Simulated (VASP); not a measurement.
# CaC2 (R-3m) in VASP: notebook, part 2 of 2

VASP 6.6.1.

### 3 Single point, r2SCAN (biaxial strain in the a-b plane: +1.5 %)

The input, POSCAR:

```
CaC2
1.0
    3.9193849108      0.0000000000      0.0000000000
   -1.9596924554      3.3942868999      0.0000000000
    0.0000000000      0.0000000000     11.6758613323
Ca C
3 6
Direct
    0.0000000000      0.0000000000      0.0000000000
    0.6666666667      0.3333333333      0.3333333333
    0.3333333333      0.6666666667      0.6666666667
    0.6666666667      0.3333333333      0.8861923460
    0.6666666667      0.3333333333      0.7804743206
    0.3333333333      0.6666666667      0.2195256794
    0.3333333333      0.6666666667      0.1138076540
    0.0000000000      0.0000000000      0.5528590127
    0.0000000000      0.0000000000      0.4471409873
```

The input, INCAR.step1:

```
PREC = Accurate ; ENCUT = 520
ISMEAR = 0 ; SIGMA = 0.02
LREAL = False ; LASPH = True
NELM = 80 ; NBANDS = 37
GGA = PE ; ALGO = Normal
EDIFF = 1E-4 ; LWAVE = True
LCHARG = False
```

The input, INCAR.step2:

```
PREC = Accurate ; ENCUT = 520
EDIFF = 1E-6 ; ISMEAR = 0
SIGMA = 0.02 ; LREAL = False
LASPH = True ; NELM = 80
ALGO = Normal ; ISIF = 2
LWAVE = False ; LCHARG = False
METAGGA = R2SCAN ; LMIXTAU = True
NBANDS = 37 ; ISTART = 1
```

The input, KPOINTS:

```
Automatic mesh
0
Gamma
  9 9 2
```

Potentials or basis: VASP PAW PBE potentials, release 64 (Ca_sv, C).

Started as:

```bash
$ cat potpaw_PBE.64/Ca_sv/POTCAR potpaw_PBE.64/C/POTCAR > POTCAR
$ cp INCAR.step1 INCAR
$ mpirun -np 1 vasp_std > vasp.out
$ cp INCAR.step2 INCAR
$ mpirun -np 1 vasp_std > vasp.out
```

OUTCAR:

```text
PREC = Accurate
   ENCUT = 520
   EDIFF = 1E-6
   ISMEAR = 0
   LREAL = False
   LASPH = True
   NELM = 80
   ISIF = 2
   METAGGA = R2SCAN
   ISTART = 1

 ion  position               nearest neighbor table
   1  0.000  0.000  0.000-
   2  0.667  0.333  0.333-
   3  0.333  0.667  0.667-
   4  0.667  0.333  0.886-   5 1.23
   5  0.667  0.333  0.780-   4 1.23
   6  0.333  0.667  0.220-   7 1.23
   7  0.333  0.667  0.114-   6 1.23
   8  0.000  0.000  0.553-   9 1.23
   9  0.000  0.000  0.447-   8 1.23

  LATTYP: Found a hexagonal cell.
 ALAT       =     3.9193849108
 C/A-ratio  =     2.9790034911

  Lattice vectors:

 A1 = (   3.9193849108,   0.0000000000,   0.0000000000)
 A2 = (  -1.9596924554,   3.3942868999,   0.0000000000)
 A3 = (   0.0000000000,   0.0000000000,  11.6758613323)
[... 198 lines left out ...]

 E-fermi :   0.9386     XC(G=0):  -9.4993

 val. band max:        0.7955142663   @ k =   0.0000   0.0000   0.5000
 cond. band min:       4.0266176480   @ k =   0.4444  -0.0000   0.0000
 fundamental gap:      3.2311033817
 Fermi energy:         0.9386289845

 k-point     1 :       0.0000    0.0000    0.0000
  band No.  band energies     occupation
      1     -39.9260      2.00000
      2     -39.9244      2.00000
      3     -39.9244      2.00000
      4     -20.1605      2.00000
      5     -20.1605      2.00000
      6     -20.1126      2.00000
[... 949 lines left out ...]
     36       7.2038      0.00000
     37       7.7805      0.00000

------------------------ aborting loop because EDIFF is reached ----------------------------------------

  FORCE on cell =-STRESS in cart. coord.  units (eV):
  Direction    XX          YY          ZZ          XY          YZ          ZX
  --------------------------------------------------------------------------------------
  -------------------------------------------------------------------------------------
  Total       -1.4976907     -1.4976907      4.6090814      0.0000000      0.0000000      0.0000000
  in kB      -15.4481802    -15.4481802     47.5411374      0.0000000      0.0000000      0.0000000
  external PRESSURE =       5.5482590 kB  Pullay stress =       0.0000000 kB

 VOLUME and BASIS-vectors are now :
 -----------------------------------------------------------------------------
  energy-cutoff  :      520.00
  volume of cell :      155.33
      direct lattice vectors                 reciprocal lattice vectors
     3.919384911  0.000000000  0.000000000     0.255142075  0.147306346  0.000000000
    -1.959692455  3.394286900  0.000000000     0.000000000  0.294612692  0.000000000
     0.000000000  0.000000000 11.675861332     0.000000000  0.000000000  0.085646786

 POSITION                                       TOTAL-FORCE (eV/Angst)
 -----------------------------------------------------------------------------------
      0.00000      0.00000      0.00000        -0.000000      0.000000      0.000000
      1.95969      1.13143      3.89195         0.000000      0.000000      0.000000
     -0.00000      2.26286      7.78391         0.000000     -0.000000      0.000000
      1.95969      1.13143     10.34706        -0.000000     -0.000000      1.259051
      1.95969      1.13143      9.11271        -0.000000     -0.000000     -1.259051
     -0.00000      2.26286      2.56315         0.000000     -0.000000      1.259051
     -0.00000      2.26286      1.32880        -0.000000      0.000000     -1.259051
      0.00000      0.00000      6.45511         0.000000     -0.000000      1.259051
      0.00000      0.00000      5.22076         0.000000      0.000000     -1.259051
 -----------------------------------------------------------------------------------
    total drift:                                0.000000     -0.000000      0.000000

  FREE ENERGIE OF THE ION-ELECTRON SYSTEM (eV)
  ---------------------------------------------------
  free  energy   TOTEN  =       -81.5032717736 eV

  energy  without entropy=      -81.5032717736  energy(sigma->0) =      -81.50327177
```

OUTCAR.step1:

```text
PREC = Accurate
   ENCUT = 520
   ISMEAR = 0
   LREAL = False
   LASPH = True
[... 1216 lines left out ...]
     -0.00000      2.26286      2.56315        -0.000000     -0.000000      1.821782
     -0.00000      2.26286      1.32880         0.000000     -0.000000     -1.821782
      0.00000      0.00000      6.45511        -0.000000      0.000000      1.821782
      0.00000      0.00000      5.22076         0.000000     -0.000000     -1.821782
 -----------------------------------------------------------------------------------
    total drift:                                0.000000     -0.000000      0.000000

  FREE ENERGIE OF THE ION-ELECTRON SYSTEM (eV)
  ---------------------------------------------------
  free  energy   TOTEN  =       -60.6106699086 eV

  energy  without entropy=      -60.6106699086  energy(sigma->0) =      -60.61066991
```

OSZICAR.step1:

```text
N       E                     dE             d eps       ncg     rms          rms(c)
DAV:   1     0.463919672615E+03    0.46392E+03   -0.26114E+04  1784   0.137E+03
DAV:   2    -0.365416595241E+02   -0.50046E+03   -0.48991E+03  2374   0.374E+02
DAV:   3    -0.682504691246E+02   -0.31709E+02   -0.31593E+02  2696   0.865E+01
DAV:   4    -0.695923806761E+02   -0.13419E+01   -0.13392E+01  3016   0.167E+01
DAV:   5    -0.696412368230E+02   -0.48856E-01   -0.48849E-01  2471   0.245E+00    0.162E+01
DAV:   6    -0.611197171045E+02    0.85215E+01   -0.21137E+01  2078   0.156E+01    0.772E+00
DAV:   7    -0.605833617451E+02    0.53636E+00   -0.62931E+00  2472   0.837E+00    0.329E+00
DAV:   8    -0.606457894741E+02   -0.62428E-01   -0.14119E+00  2200   0.456E+00    0.110E+00
DAV:   9    -0.606040497693E+02    0.41740E-01   -0.29122E-01  2195   0.193E+00    0.254E-01
DAV:  10    -0.606092632142E+02   -0.52134E-02   -0.30058E-02  2969   0.582E-01    0.162E-01
DAV:  11    -0.606104856030E+02   -0.12224E-02   -0.33404E-03  2187   0.213E-01    0.863E-02
DAV:  12    -0.606106475843E+02   -0.16198E-03   -0.70849E-04  2273   0.139E-01    0.244E-02
DAV:  13    -0.606106699086E+02   -0.22324E-04   -0.68376E-05  1430   0.464E-02
   1 F= -.60610670E+02 E0= -.60610670E+02  d E =-.178744E-44
```

Wall time 6.3 min (1 thread of AMD EPYC 9R45 (Zen 5), shared host); peak memory 0.33 GiB.

Results:

```yaml
Free_energy: -81.5033 eV
Pressure: 0.6 GPa
Largest_force: 1.259 eV/Å
Band_gap_on_the_k_mesh: 3.23 eV
```

Forces in eV/Å, atoms in the order of the input:
```
Ca   0.000  0.000  0.000
Ca   0.000  0.000  0.000
Ca   0.000  0.000  0.000
C    0.000  0.000  1.259
C    0.000  0.000 -1.259
C    0.000  0.000  1.259
C    0.000  0.000 -1.259
C    0.000  0.000  1.259
C    0.000  0.000 -1.259
```

Levels at points of the mesh, in eV from the valence-band top:
| k point | band 23 | band 24 | band 25 | band 26 | band 27 | band 28 | band 29 | band 30 | band 31 | band 32 |
| --- | --- | --- | --- | --- | --- | --- | --- | --- | --- | --- |
| (0.00, 0.00, 0.00) | -1.44 | -0.89 | -0.89 | -0.46 | -0.46 | 3.57 | 3.57 | 4.75 | 5.38 | 5.38 |
| (0.00, 0.00, 0.50) | -1.10 | -1.10 | -1.10 | -1.10 | 0.00 | 4.14 | 4.14 | 4.14 | 4.14 | 4.90 |

Caveat: the cell differs from its parent crystal (biaxial strain in the a-b plane: +1.5 %); the stress differs along the axes, from -2 to 5 GPa; the PAW data sets were made with another functional, which shifts forces and pressure a little. A k mesh can miss the band edges.

### 4 Single point, r2SCAN (biaxial strain in the a-b plane: +3.0 %, then relaxed in part)

The input, POSCAR:

```
CaC2
1.0
    3.9773068553      0.0000000000      0.0000000000
   -1.9886534276      3.4444487753      0.0000000000
    0.0000000000      0.0000000000     11.5453114035
Ca C
3 6
Direct
    0.0000000000      0.0000000000      0.0000000000
    0.6666666667      0.3333333333      0.3333333333
    0.3333333333      0.6666666667      0.6666666667
    0.6666666667      0.3333333333      0.8873841142
    0.6666666667      0.3333333333      0.7792825525
    0.3333333333      0.6666666667      0.2207174475
    0.3333333333      0.6666666667      0.1126158858
    0.0000000000      0.0000000000      0.5540507808
    0.0000000000      0.0000000000      0.4459492192
```

The input, INCAR.step1:

```
PREC = Accurate
ENCUT = 520
ISMEAR = 0
SIGMA = 0.02
LREAL = False
LASPH = True
NELM = 80
NBANDS = 37
GGA = PE
ALGO = Normal
EDIFF = 1E-4
LWAVE = True
LCHARG = False
```

The input, INCAR.step2:

```
PREC = Accurate
ENCUT = 520
EDIFF = 1E-6
ISMEAR = 0
SIGMA = 0.02
LREAL = False
LASPH = True
NELM = 80
ALGO = Normal
ISIF = 2
LWAVE = False
LCHARG = True
METAGGA = R2SCAN
LMIXTAU = True
LELF = True
LVHAR = True
NBANDS = 37
ISTART = 1
```

The input, KPOINTS:

```
regular mesh
0
Gamma
  9 9 2
```

Potentials or basis: VASP PAW PBE potentials, release 64 (Ca_sv, C).

Started as:

```bash
$ cat potpaw_PBE.64/Ca_sv/POTCAR potpaw_PBE.64/C/POTCAR > POTCAR
$ cp INCAR.step1 INCAR
$ mpirun -np 1 vasp_std > vasp.out
$ cp INCAR.step2 INCAR
$ mpirun -np 1 vasp_std > vasp.out
```

OUTCAR:

```text
PREC = Accurate
   ENCUT = 520
   EDIFF = 1E-6
   ISMEAR = 0
   LREAL = False
   LASPH = True
   NELM = 80
   ISIF = 2
   METAGGA = R2SCAN
   ISTART = 1

 ion  position               nearest neighbor table
   1  0.000  0.000  0.000-
   2  0.667  0.333  0.333-
   3  0.333  0.667  0.667-
   4  0.667  0.333  0.887-   5 1.25
   5  0.667  0.333  0.779-   4 1.25
   6  0.333  0.667  0.221-   7 1.25
   7  0.333  0.667  0.113-   6 1.25
   8  0.000  0.000  0.554-   9 1.25
   9  0.000  0.000  0.446-   8 1.25

  LATTYP: Found a hexagonal cell.
 ALAT       =     3.9773068553
 C/A-ratio  =     2.9027962447

  Lattice vectors:

 A1 = (   3.9773068553,   0.0000000000,   0.0000000000)
 A2 = (  -1.9886534276,   3.4444487753,   0.0000000000)
 A3 = (   0.0000000000,   0.0000000000,  11.5453114035)

Analysis of symmetry for initial positions (statically):
=====================================================================
 Subroutine PRICEL returns following result:

  LATTYP: Found a trigonal (rhomboedric) cell.
 ALAT       =     4.4814571644
 COS(alpha) =     0.6061691774

  Lattice vectors:

 A1 = (   0.0000000002,  -2.2962991836,   3.8484371341)
 A2 = (   1.9886534273,   1.1481495920,   3.8484371353)
 A3 = (  -1.9886534274,   1.1481495917,   3.8484371341)

   3 primitive cells build up your supercell.

 Routine SETGRP: Setting up the symmetry group for a
 hexagonal supercell.

 Subroutine GETGRP returns: Found 12 space group operations
 (whereof 12 operations were pure point group operations)
 out of a pool of 24 trial point group operations.

The static configuration has the point symmetry D_3d.

Analysis of symmetry for dynamics (positions and initial velocities):
=====================================================================
 Subroutine PRICEL returns following result:

  LATTYP: Found a trigonal (rhomboedric) cell.
 ALAT       =     4.4814571644
 COS(alpha) =     0.6061691774

  Lattice vectors:

 A1 = (   0.0000000002,  -2.2962991836,   3.8484371341)
 A2 = (   1.9886534273,   1.1481495920,   3.8484371353)
 A3 = (  -1.9886534274,   1.1481495917,   3.8484371341)

   3 primitive cells build up your supercell.

 Routine SETGRP: Setting up the symmetry group for a
 hexagonal supercell.

 Subroutine GETGRP returns: Found 12 space group operations
 (whereof 12 operations were pure point group operations)
 out of a pool of 24 trial point group operations.

The dynamic configuration has the point symmetry D_3d.

 Subroutine INISYM returns: Found 12 space group operations
 (whereof 12 operations are pure point group operations),
 and found     3 'primitive' translations

----------------------------------------------------------------------------------------

[... 43 lines left out ...]

 Subroutine IBZKPT returns following result:
 ===========================================

 Found     24 irreducible k-points:

 Following reciprocal coordinates:
            Coordinates               Weight
  0.000000  0.000000  0.000000      1.000000
  0.111111 -0.000000  0.000000      6.000000
  0.222222  0.000000  0.000000      6.000000
  0.333333 -0.000000  0.000000      6.000000
  0.444444  0.000000  0.000000      6.000000
  0.111111  0.111111  0.000000      6.000000
[... 16 lines left out ...]
  0.333333  0.222222  0.500000     12.000000
  0.333333  0.333333  0.500000      2.000000
   k-points           NKPTS =     24   k-points in BZ     NKDIM =     24   number of bands    NBANDS=     37
   number of dos      NEDOS =    301   number of ions     NIONS =      9
   total plane-waves  NPLWV =  81000
   dimension x,y,z NGX =    30 NGY =   30 NGZ =   90
   dimension x,y,z NGXF=    60 NGYF=   60 NGZF=  180
   ions per type =               3   6
   NGX,Y,Z   is equivalent  to a cutoff of  12.54, 12.54, 12.96 a.u.
   NGXF,Y,Z  is equivalent  to a cutoff of  25.08, 25.08, 25.92 a.u.
 SYSTEM =  unknown system
   PREC   = accura    normal or accurate (medium, high low for compatibility)
   ISTART =      1    job   : 0-new  1-cont  2-samecut
   ICHARG =      0    charge: 1-file 2-atom 10-const
   ISPIN  =      1    spin polarized calculation?
   LNONCOLLINEAR =      F non collinear calculations
   LSORBIT =      F    spin-orbit coupling
   LASPH  =      T    aspherical Exc in radial PAW
   ENCUT  =  520.0 eV  38.22 Ry    6.18 a.u.   7.40  7.40 21.47*2*pi/ulx,y,z
   NELM   =     80;   NELMIN=  2; NELMDL=  0     # of ELM steps
   EDIFF  = 0.1E-05   stopping-criterion for ELM
   LREAL  =      F    real-space projection
   EDIFFG = 0.1E-04   stopping-criterion for IOM
   NSW    =      0    number of steps for IOM
   IBRION =     -1    ionic relax: 0-MD 1-quasi-New 2-CG
   NFREE  =      0    steps in history (QN), initial steepest desc. (CG)
   ISIF   =      2    stress and relaxation
   ISYM   =      2    0-nonsym 1-usesym 2-fastsym
   POTIM  = 0.5000    time-step for ionic-motion
   TEBEG  =    0.0;   TEEND  =   0.0 temperature during run
   PSTRESS=    0.0 pullay stress
   NELECT =      54.0000    total number of electrons
   NUPDOWN=      -1.0000    fix difference up-down
   EMIN   =  10.00;   EMAX   =-10.00  energy-range for DOS
   EFERMI =   0.00;   METHOD = LEGACY
   ISMEAR =     0;   SIGMA  =   0.02  broadening in eV -4-tet -1-fermi 0-gaus
   EFERMI_NEDOS =   21; number of points for ismear=-14 and -15
   IALGO  =     38    algorithm
   IMIX   =      4    mixing-type and parameters
     AMIX     =   0.40;   BMIX     =  1.00
     AMIX_MAG =   1.60;   BMIX_MAG =  1.00
  volume/ion in A,a.u.               =      17.57       118.60
  Fermi-wavevector in a.u.,A,eV,Ry     =   1.144198  2.162221 17.812605  1.309190
  Thomas-Fermi vector in A             =   2.280891
   LORBIT       =      0    0 simple, 1 ext, 2 COOP (PROOUT), +10 PAW based schemes
   METAGGA = R2SCAN    functional components
   LHFCALC =     F    Hartree Fock is set to
   AEXX    =    0.0000 exact exchange contribution
   IVDW    =     0    specifies the selected vdW correction
   LEPSILON=     F    determine dielectric tensor
   LRPA    =     F    only Hartree local field effects (RPA)
 non-spin polarized calculation
 Gauss-broadening in eV      SIGMA  =   0.02
  energy-cutoff  :      520.00
  volume of cell :      158.17
 maximum number of plane-waves:      4338
 NGX is ok and might be reduce to    30
   NGX = 15   NGY = 15   NGZ = 43

 number of electron      54.0000008 magnetization

 Free energy of the ion-electron system (eV)
  ---------------------------------------------------
  ext. energy  EPLUGINS =         0.00000000
  ---------------------------------------------------
  free energy    TOTEN  =       -81.47029952 eV

  energy without entropy =      -81.47029952  energy(sigma->0) =      -81.47029952

 E-fermi :   0.9799     XC(G=0):  -9.4250

 val. band max:        0.8128482982   @ k =   0.0000   0.0000   0.5000
 cond. band min:       3.9985127309   @ k =   0.4444   0.0000   0.0000
 fundamental gap:      3.1856644327
 Fermi energy:         0.9799495583

 k-point     1 :       0.0000    0.0000    0.0000
  band No.  band energies     occupation
      1     -40.0814      2.00000
      2     -40.0798      2.00000
      3     -40.0798      2.00000
      4     -20.3129      2.00000
      5     -20.3129      2.00000
      6     -20.2668      2.00000
[... 949 lines left out ...]
     36       7.0077      0.00000
     37       7.6505      0.00000

------------------------ aborting loop because EDIFF is reached ----------------------------------------

  FORCE on cell =-STRESS in cart. coord.  units (eV):
  Direction    XX          YY          ZZ          XY          YZ          ZX
  --------------------------------------------------------------------------------------
  -------------------------------------------------------------------------------------
  Total       -2.7367215     -2.7367215      0.8112252     -0.0000000     -0.0000000     -0.0000000
  in kB      -27.7221368    -27.7221368      8.2174591     -0.0000000     -0.0000000     -0.0000000
  external PRESSURE =     -15.7422715 kB  Pullay stress =       0.0000000 kB

 VOLUME and BASIS-vectors are now :
 -----------------------------------------------------------------------------
  energy-cutoff  :      520.00
  volume of cell :      158.17
      direct lattice vectors                 reciprocal lattice vectors
     3.977306855  0.000000000  0.000000000     0.251426414  0.145161108  0.000000000
    -1.988653428  3.444448775  0.000000000     0.000000000  0.290322216  0.000000000
     0.000000000  0.000000000 11.545311403     0.000000000  0.000000000  0.086615247

 POSITION                                       TOTAL-FORCE (eV/Angst)
 -----------------------------------------------------------------------------------
      0.00000      0.00000      0.00000         0.000000     -0.000000     -0.000000
      1.98865      1.14815      3.84844        -0.000000     -0.000000     -0.000000
     -0.00000      2.29630      7.69687        -0.000000      0.000000     -0.000000
      1.98865      1.14815     10.24513        -0.000000      0.000000      0.162057
      1.98865      1.14815      8.99706         0.000000     -0.000000     -0.162057
     -0.00000      2.29630      2.54825        -0.000000      0.000000      0.162057
     -0.00000      2.29630      1.30019         0.000000     -0.000000     -0.162057
      0.00000      0.00000      6.39669        -0.000000      0.000000      0.162057
      0.00000      0.00000      5.14862         0.000000     -0.000000     -0.162057
 -----------------------------------------------------------------------------------
    total drift:                                0.000000     -0.000000      0.000000

  FREE ENERGIE OF THE ION-ELECTRON SYSTEM (eV)
  ---------------------------------------------------
  free  energy   TOTEN  =       -81.4702995245 eV

  energy  without entropy=      -81.4702995245  energy(sigma->0) =      -81.47029952
```

Wall time 6.8 min (1 thread of AMD EPYC 9R45 (Zen 5), shared host); peak memory 0.33 GiB.

What came out:

```yaml
Free_energy: -81.4703 eV
Pressure: -1.6 GPa
Largest_force: 0.162 eV/Å
Band_gap_on_the_k_mesh: 3.19 eV
```

Forces in eV/Å, atoms in the order of the input:
```
Ca   0.000  0.000  0.000
Ca   0.000  0.000  0.000
Ca   0.000  0.000  0.000
C    0.000  0.000  0.162
C    0.000  0.000 -0.162
C    0.000  0.000  0.162
C    0.000  0.000 -0.162
C    0.000  0.000  0.162
C    0.000  0.000 -0.162
```

Caveat: the cell differs from its parent crystal (biaxial strain in the a-b plane: +3.0 %, then relaxed in part); the PAW data sets were made with another functional, which shifts forces and pressure a little. A k mesh can miss the band edges.

### 5 Summary

| cell | gap on the mesh (eV) | pressure (GPa) | largest force (eV/Å) |
| --- | --- | --- | --- |
| a = 3.919, b = 3.919, c = 11.664 Å, angles 90.0, 90.0, 120.0°, 9 atoms, atomic positions A | 3.18 | -0.6 | 0.16 |
| a = 3.919, b = 3.919, c = 11.676 Å, angles 90.0, 90.0, 120.0°, 9 atoms, atomic positions B | 3.23 | 0.6 | 1.26 |
| a = 3.977, b = 3.977, c = 11.545 Å, angles 90.0, 90.0, 120.0°, 9 atoms, atomic positions C | 3.19 | -1.6 | 0.16 |

Alike in all rows: task single point; level r2SCAN; potentials or basis VASP PAW PBE potentials, release 64 (Ca_sv, C); no spin polarisation; k mesh 9 × 9 × 2; cutoff (eV) 520; smearing gaussian 0.02 eV.

Caveats: the PAW data sets were made with another functional, which shifts forces and pressure a little; the stress differs along the axes, from -2 to 5 GPa (at least some runs).

Total energies depend on the potentials used, so only differences within one code and one set of settings carry meaning.
